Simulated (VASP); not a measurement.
# La4Al8Cu12H (a cell with a defect) in VASP: relaxation of the atoms with PBEsol

Aim: the relaxation of the atoms of La4Al8Cu12H (a cell with a defect) with PBEsol.

Program: VASP 6.6.1. These are calculated values, not measurements. Logs are shortened: lines on timing, memory, paths and dates and some standing lists are left out, and cuts for length are marked.

**1. The cell of the first run**

The cell holds a defect, 25 atoms: a = 6.776 Å, b = 6.776 Å, c = 8.884 Å, α = 90.00°, β = 90.00°, γ = 104.17°.

**2. Relaxation of the atoms, PBEsol**

INCAR reads:

```
PREC = Accurate
ENCUT = 520
EDIFF = 1E-6
ISMEAR = 0
SIGMA = 0.05
LREAL = Auto
LASPH = True
NELM = 80
ALGO = Normal
ISIF = 2
LWAVE = False
LCHARG = False
GGA = PS
IBRION = 2
NSW = 60
EDIFFG = -0.03
LUSENCCL = False
```

KPOINTS reads:

```
regular mesh
0
Gamma
  3 3 3
```

POSCAR reads:

```
La4Al8Cu12H
1.0
    5.3457372447      0.0000000000     -4.1638306794
   -5.3457372447      0.0000000000     -4.1638306794
    0.0000000000      8.8844421663      0.0000000000
Al Cu La H
8 12 4 1
Direct
    0.1263474931      0.3649483737      0.2562614977
    0.3750000000      0.1250000000      0.7500000000
    0.8750000000      0.6250000000      0.7500000000
    0.6250000000      0.8750000000      0.2500000000
    0.1250000000      0.3750000000      0.7500000000
    0.3750000000      0.1250000000      0.2500000000
    0.8758077236      0.6221489933      0.2559682392
    0.6250000000      0.8750000000      0.7500000000
    0.5000000000      0.5000000000      0.3394403952
    0.7500000000      0.2500000000      0.8394403952
    0.2500000000      0.7500000000      0.8394403952
    0.0000000000      0.0000000000      0.3394403952
    0.5000000000      0.5000000000      0.6605596048
    0.7500000000      0.2500000000      0.1605596048
    0.2500000000      0.7500000000      0.1605596048
    0.0000000000      0.0000000000      0.6605596048
    0.2500000000      0.2500000000      0.5000000000
    0.5000000000      0.0000000000      0.0000000000
    0.0000000000      0.5000000000      0.0000000000
    0.7500000000      0.7500000000      0.5000000000
    0.5000000000      0.5000000000      0.0000000000
    0.7500000000      0.2500000000      0.5000000000
    0.2478883479      0.7464637401      0.5116520545
    0.0000000000      0.0000000000      0.0000000000
    0.0905393364      0.5798797568      0.3699509491
```

Potentials or basis: VASP PAW PBE potentials, release 64 (Al, Cu, La, H).

Started as:

```sh
$ cat potpaw_PBE.64/Al/POTCAR potpaw_PBE.64/Cu/POTCAR potpaw_PBE.64/La/POTCAR potpaw_PBE.64/H/POTCAR > POTCAR
$ mpirun -np 1 vasp_std > vasp.out
```

OUTCAR:

```text
PREC = Accurate
   ENCUT = 520
   EDIFF = 1E-6
   ISMEAR = 0
   LREAL = Auto
   LASPH = True
   NELM = 80
   ISIF = 2
   GGA = PS
   IBRION = 2
   NSW = 60
   EDIFFG = -0.03

 ion  position               nearest neighbor table
   1  0.126  0.365  0.256-  25 1.84  17 2.51  12 2.52   9 2.58   6 2.61  14 2.62  19 2.67  15 2.68
                             7 2.71  22 3.29  24 3.32  21 3.36  23 3.39
   2  0.375  0.125  0.750-  17 2.59  18 2.59  13 2.60  16 2.60  10 2.60  11 2.60   5 2.67   8 2.67
                            23 3.27  22 3.32  21 3.32  24 3.32
   3  0.875  0.625  0.750-  19 2.59  20 2.59  13 2.60  16 2.60  10 2.60  11 2.60   5 2.67   8 2.67
                            23 3.24  22 3.32  21 3.32  24 3.32
   4  0.625  0.875  0.250-  18 2.59  20 2.59  14 2.60  15 2.60   9 2.60  12 2.60   6 2.67   7 2.69
                            21 3.32  22 3.32  24 3.32  23 3.41
   5  0.125  0.375  0.750-  17 2.59  19 2.59  13 2.60  16 2.60  10 2.60  11 2.60   2 2.67   3 2.67
                            23 3.24  22 3.32  21 3.32  24 3.32
   6  0.375  0.125  0.250-  17 2.59  18 2.59  14 2.60  15 2.60   9 2.60  12 2.60   1 2.61   4 2.67
                            21 3.32  22 3.32  24 3.32  23 3.41
   7  0.876  0.622  0.256-  25 1.85  20 2.56   9 2.59  14 2.60  12 2.60  15 2.61  19 2.63   4 2.69
                             1 2.71  22 3.28  23 3.34  21 3.36  24 3.37
   8  0.625  0.875  0.750-  18 2.59  20 2.59  13 2.60  16 2.60  10 2.60  11 2.60   2 2.67   3 2.67
                            23 3.27  22 3.32  21 3.32  24 3.32
   9  0.500  0.500  0.339-  17 2.52  20 2.52   1 2.58   7 2.59   6 2.60   4 2.60  21 3.02  22 3.03
                            23 3.07
  10  0.750  0.250  0.839-  18 2.52  19 2.52   5 2.60   8 2.60   2 2.60   3 2.60  22 3.02  21 3.03
                            24 3.03
  11  0.250  0.750  0.839-  18 2.52  19 2.52   5 2.60   8 2.60   2 2.60   3 2.60  23 2.91  21 3.03
                            24 3.03
  12  0.000  0.000  0.339-   1 2.52  17 2.52  20 2.52   4 2.60   6 2.60   7 2.60  24 3.02  22 3.03
                            23 3.09
  13  0.500  0.500  0.661-  17 2.52  20 2.52   5 2.60   8 2.60   2 2.60   3 2.60  23 2.98  21 3.02
                            22 3.03
  14  0.750  0.250  0.161-  18 2.52  19 2.52   7 2.60   6 2.60   4 2.60   1 2.62  22 3.02  21 3.03
                            24 3.03
  15  0.250  0.750  0.161-  18 2.52  19 2.52   4 2.60   6 2.60   7 2.61   1 2.68  21 3.03  24 3.03
                            23 3.12
  16  0.000  0.000  0.661-  17 2.52  20 2.52   5 2.60   8 2.60   2 2.60   3 2.60  23 2.99  24 3.02
[... 9 lines left out ...]
  21  0.500  0.500  0.000-   9 3.02  13 3.02  11 3.03  10 3.03  14 3.03  15 3.03   2 3.32   3 3.32
                             4 3.32   5 3.32   6 3.32   8 3.32   1 3.36   7 3.36
  22  0.750  0.250  0.500-  10 3.02  14 3.02  12 3.03  13 3.03   9 3.03  16 3.03   7 3.28   1 3.29
                             3 3.32   4 3.32   5 3.32   6 3.32   2 3.32   8 3.32
  23  0.248  0.746  0.512-  25 1.85  11 2.91  13 2.98  16 2.99   9 3.07  12 3.09  15 3.12   5 3.24
                             3 3.24   8 3.27   2 3.27   7 3.34   1 3.39   4 3.41   6 3.41
  24  0.000  0.000  0.000-  12 3.02  16 3.02  10 3.03  14 3.03  15 3.03  11 3.03   1 3.32   2 3.32
                             3 3.32   4 3.32   5 3.32   6 3.32   8 3.32   7 3.37
  25  0.091  0.580  0.370-   1 1.84  23 1.85   7 1.85

  LATTYP: Found a base centered orthorhombic cell.
 ALAT       =     8.3276613588
 B/A-ratio  =     1.2838507750
 C/A-ratio  =     1.0668592037

  Lattice vectors:

 A1 = (   5.3457372447,   0.0000000000,  -4.1638306794)
 A2 = (  -5.3457372447,   0.0000000000,  -4.1638306794)
 A3 = (   0.0000000000,   8.8844421663,   0.0000000000)

Analysis of symmetry for initial positions (statically):
=====================================================================
 Subroutine PRICEL returns:
 Original cell was already a primitive cell.

 Routine SETGRP: Setting up the symmetry group for a
 base centered orthorhombic supercell.

 Subroutine GETGRP returns: Found  1 space group operations
 (whereof  1 operations were pure point group operations)
 out of a pool of  8 trial point group operations.

The static configuration has the point symmetry C_1 .

Analysis of symmetry for dynamics (positions and initial velocities):
=====================================================================
 Subroutine PRICEL returns:
 Original cell was already a primitive cell.

 Routine SETGRP: Setting up the symmetry group for a
 base centered orthorhombic supercell.

 Subroutine GETGRP returns: Found  1 space group operations
 (whereof  1 operations were pure point group operations)
 out of a pool of  8 trial point group operations.

The dynamic configuration has the point symmetry C_1 .

 Subroutine INISYM returns: Found  1 space group operations
 (whereof  1 operations are pure point group operations),
 and found     1 'primitive' translations

[... 112 lines left out ...]
   number of dos      NEDOS =    301   number of ions     NIONS =     25
   total plane-waves  NPLWV = 175000
   dimension x,y,z NGX =    50 NGY =   50 NGZ =   70
   dimension x,y,z NGXF=   100 NGYF=  100 NGZF=  140
   ions per type =               8  12   4   1
   NGX,Y,Z   is equivalent  to a cutoff of  12.27, 12.27, 13.10 a.u.
   NGXF,Y,Z  is equivalent  to a cutoff of  24.53, 24.53, 26.20 a.u.
 SYSTEM =  unknown system
   PREC   = accura    normal or accurate (medium, high low for compatibility)
   ISTART =      0    job   : 0-new  1-cont  2-samecut
   ICHARG =      2    charge: 1-file 2-atom 10-const
   ISPIN  =      1    spin polarized calculation?
   LNONCOLLINEAR =      F non collinear calculations
   LSORBIT =      F    spin-orbit coupling
   LASPH  =      T    aspherical Exc in radial PAW
   ENCUT  =  520.0 eV  38.22 Ry    6.18 a.u.  12.60 12.60 16.52*2*pi/ulx,y,z
   NELM   =     80;   NELMIN=  2; NELMDL= -5     # of ELM steps
   EDIFF  = 0.1E-05   stopping-criterion for ELM
   LREAL  =      T    real-space projection
   EDIFFG = -.3E-01   stopping-criterion for IOM
   NSW    =     60    number of steps for IOM
   IBRION =      2    ionic relax: 0-MD 1-quasi-New 2-CG
   NFREE  =      1    steps in history (QN), initial steepest desc. (CG)
   ISIF   =      2    stress and relaxation
   ISYM   =      2    0-nonsym 1-usesym 2-fastsym
   POTIM  = 0.5000    time-step for ionic-motion
   TEBEG  =    0.0;   TEEND  =   0.0 temperature during run
   PSTRESS=    0.0 pullay stress
   NELECT =     201.0000    total number of electrons
   NUPDOWN=      -1.0000    fix difference up-down
   EMIN   =  10.00;   EMAX   =-10.00  energy-range for DOS
   EFERMI =   0.00;   METHOD = LEGACY
   ISMEAR =     0;   SIGMA  =   0.05  broadening in eV -4-tet -1-fermi 0-gaus
   EFERMI_NEDOS =   21; number of points for ismear=-14 and -15
   IALGO  =     38    algorithm
   IMIX   =      4    mixing-type and parameters
     AMIX     =   0.40;   BMIX     =  1.00
     AMIX_MAG =   1.60;   BMIX_MAG =  1.00
  volume/ion in A,a.u.               =      15.82       106.76
  Fermi-wavevector in a.u.,A,eV,Ry     =   1.306431  2.468797 23.221917  1.706763
  Thomas-Fermi vector in A             =   2.437234
   LORBIT       =      0    0 simple, 1 ext, 2 COOP (PROOUT), +10 PAW based schemes
   GGA     = PS    functional components
   LHFCALC =     F    Hartree Fock is set to
   AEXX    =    0.0000 exact exchange contribution
   IVDW    =     0    specifies the selected vdW correction
   LEPSILON=     F    determine dielectric tensor
   LRPA    =     F    only Hartree local field effects (RPA)
 conjugate gradient relaxation of ions
 non-spin polarized calculation
 Gauss-broadening in eV      SIGMA  =   0.05
  energy-cutoff  :      520.00
  volume of cell :      395.51
 maximum number of plane-waves:     10673
 NGX is ok and might be reduce to    50
   NGX = 25   NGY = 25   NGZ = 33

--------------------------------------- Ionic step        1  -------------------------------------------

 number of electron     201.0000160 magnetization

 Free energy of the ion-electron system (eV)
  ---------------------------------------------------
  ext. energy  EPLUGINS =         0.00000000
  ---------------------------------------------------
  free energy    TOTEN  =      -117.27742781 eV

  energy without entropy =     -117.25681578  energy(sigma->0) =     -117.26712179

------------------------ aborting loop because EDIFF is reached ----------------------------------------

  FORCE on cell =-STRESS in cart. coord.  units (eV):
  Direction    XX          YY          ZZ          XY          YZ          ZX
  --------------------------------------------------------------------------------------
  -------------------------------------------------------------------------------------
  Total        3.4257781      2.4610537      3.0267824     -0.0380092     -1.7188213      0.1443300
  in kB       13.8774280      9.9694419     12.2611428     -0.1539708     -6.9627449      0.5846638
  external PRESSURE =      12.0360043 kB  Pullay stress =       0.0000000 kB
[... 158 lines left out ...]
  FREE ENERGIE OF THE ION-ELECTRON SYSTEM (eV)
  ---------------------------------------------------
  free  energy   TOTEN  =      -117.7554697280 eV

  energy  without entropy=     -117.7321271009  energy(sigma->0) =     -117.74379841

[... ionic steps 4 to 13 ...]

--------------------------------------- Ionic step       14  -------------------------------------------

 number of electron     200.9999953 magnetization

------------------------ aborting loop because EDIFF is reached ----------------------------------------
[... 113 lines left out ...]
--------------------------------------- Ionic step       16  -------------------------------------------

 number of electron     200.9999955 magnetization

 Free energy of the ion-electron system (eV)
  ---------------------------------------------------
  ext. energy  EPLUGINS =         0.00000000
  ---------------------------------------------------
  free energy    TOTEN  =      -118.33083981 eV

  energy without entropy =     -118.31127148  energy(sigma->0) =     -118.32105564

 E-fermi :   8.1096     XC(G=0): -11.3143

 val. band max:        8.1050645426   @ k =   0.0000   0.0000   0.0000
 cond. band min:       8.1169909445   @ k =   0.0000   0.0000   0.0000
 fundamental gap:      0.0119264019
 Fermi energy:         8.1096253856

 k-point     1 :       0.0000    0.0000    0.0000
  band No.  band energies     occupation
      1     -23.8871      2.00000
      2     -23.8650      2.00000
      3     -23.8505      2.00000
      4     -23.8257      2.00000
      5      -8.0303      2.00000
      6      -7.9351      2.00000
[... 1599 lines left out ...]
    111       9.9720      0.00000
    112      10.0334      0.00000
 [bands above 112 left out]

------------------------ aborting loop because EDIFF is reached ----------------------------------------

  FORCE on cell =-STRESS in cart. coord.  units (eV):
  Direction    XX          YY          ZZ          XY          YZ          ZX
  --------------------------------------------------------------------------------------
  -------------------------------------------------------------------------------------
  Total        2.2731737      0.0089955      1.6357502     -0.0029775      0.0084431      0.0053881
  in kB        9.2083620      0.0364397      6.6262335     -0.0120616      0.0342019      0.0218264
  external PRESSURE =       5.2903451 kB  Pullay stress =       0.0000000 kB
[... 40 lines left out ...]
  FREE ENERGIE OF THE ION-ELECTRON SYSTEM (eV)
  ---------------------------------------------------
  free  energy   TOTEN  =      -118.3308398101 eV

  energy  without entropy=     -118.3112714761  energy(sigma->0) =     -118.32105564

 reached required accuracy - stopping structural energy minimisation
```

Run time: 44 min. Hardware: 1 × NVIDIA H100 80GB with 1 thread of AMD EPYC 7R13 (Zen 3), shared host; peak memory 1.7 GiB.

Results:

```yaml
Free_energy: -118.3308 eV
Energy_gained_by_relaxing: 42.1 meV/atom
Ionic_steps: 16
Pressure_after_relaxing: 0.5 GPa
Largest_force_after_relaxing: 0.014 eV/Å
Band_gap_on_the_k_mesh: zero (an odd number of electrons rules out a gap without spin polarisation)
```

Forces in eV/Å, atoms in the order of the input:
```
Al  -0.005 -0.001  0.004
Al  -0.001  0.004  0.004
Al  -0.004  0.001  0.001
Al  -0.009 -0.002 -0.005
Al   0.000  0.002  0.001
Al   0.010 -0.002 -0.006
Al   0.008 -0.001  0.005
Al   0.002  0.005  0.004
Cu  -0.003  0.001  0.000
Cu   0.000  0.009 -0.002
Cu   0.000  0.001 -0.002
Cu   0.003  0.001  0.000
Cu  -0.005 -0.003  0.001
Cu   0.000  0.004 -0.004
Cu   0.000  0.004  0.001
Cu   0.005 -0.003  0.000
Cu   0.013 -0.001  0.002
Cu  -0.002  0.000  0.001
Cu   0.000 -0.002 -0.001
Cu  -0.013 -0.001  0.002
La   0.000 -0.006 -0.003
La   0.000 -0.007  0.012
La   0.000  0.003 -0.009
La   0.001 -0.004 -0.004
H   -0.001 -0.002 -0.002
```

The path:
```tsv
step	energy change (eV)	largest force (eV/Å)	pressure (GPa)
1	0.0000	3.3446	1.20
2	-0.4605	0.9729	0.93
3	-0.4780	1.1635	0.95
4	-0.6129	0.8315	0.84
5	-0.7465	0.7817	0.81
6	-0.8680	0.6842	0.74
7	-0.9444	0.4789	0.72
8	-1.0131	0.2614	0.62
9	-1.0194	0.3092	0.61
10	-1.0409	0.1654	0.58
11	-1.0435	0.1570	0.56
12	-1.0505	0.0658	0.54
13	-1.0512	0.0634	0.53
14	-1.0530	0.0344	0.54
15	-1.0530	0.0374	0.54
16	-1.0534	0.0144	0.53
```

Final structure:
```cif
data_structure
_symmetry_space_group_name_H-M 'P 1'
_symmetry_Int_Tables_number 1
_cell_length_a 6.7760
_cell_length_b 6.7760
_cell_length_c 8.8844
_cell_angle_alpha 90.000
_cell_angle_beta 90.000
_cell_angle_gamma 104.169
_cell_volume 395.51
loop_
_atom_site_label
_atom_site_type_symbol
_atom_site_fract_x
_atom_site_fract_y
_atom_site_fract_z
_atom_site_occupancy
Al1 Al 0.13225 0.37424 0.24653 1
Al2 Al 0.37860 0.12756 0.75124 1
Al3 Al 0.87899 0.62741 0.75095 1
Al4 Al 0.62691 0.87896 0.25150 1
Al5 Al 0.12852 0.37784 0.75097 1
Al6 Al 0.38003 0.12581 0.25150 1
Al7 Al 0.87532 0.63119 0.24654 1
Al8 Al 0.62863 0.87750 0.75122 1
Cu1 Cu 0.50378 0.50239 0.34057 1
Cu2 Cu 0.75376 0.25270 0.83842 1
Cu3 Cu 0.25332 0.75226 0.83878 1
Cu4 Cu 0.00347 0.00273 0.34059 1
Cu5 Cu 0.50385 0.50243 0.66312 1
Cu6 Cu 0.75262 0.25158 0.15780 1
Cu7 Cu 0.25444 0.75335 0.15752 1
Cu8 Cu 0.00352 0.00273 0.66311 1
Cu9 Cu 0.25727 0.24907 0.50150 1
Cu10 Cu 0.50368 0.00248 0.99973 1
Cu11 Cu 0.00342 0.50235 0.00261 1
Cu12 Cu 0.75013 0.75618 0.50150 1
La1 La 0.50367 0.50241 0.00327 1
La2 La 0.75497 0.25389 0.49806 1
La3 La 0.25233 0.75125 0.49800 1
La4 La 0.00347 0.00261 0.00325 1
H1 H 0.00364 0.50254 0.38555 1
```

Caveat: the PAW data sets were made with another functional, which shifts forces and pressure a little; spin-orbit coupling is left out, which moves the levels of the heavy elements.
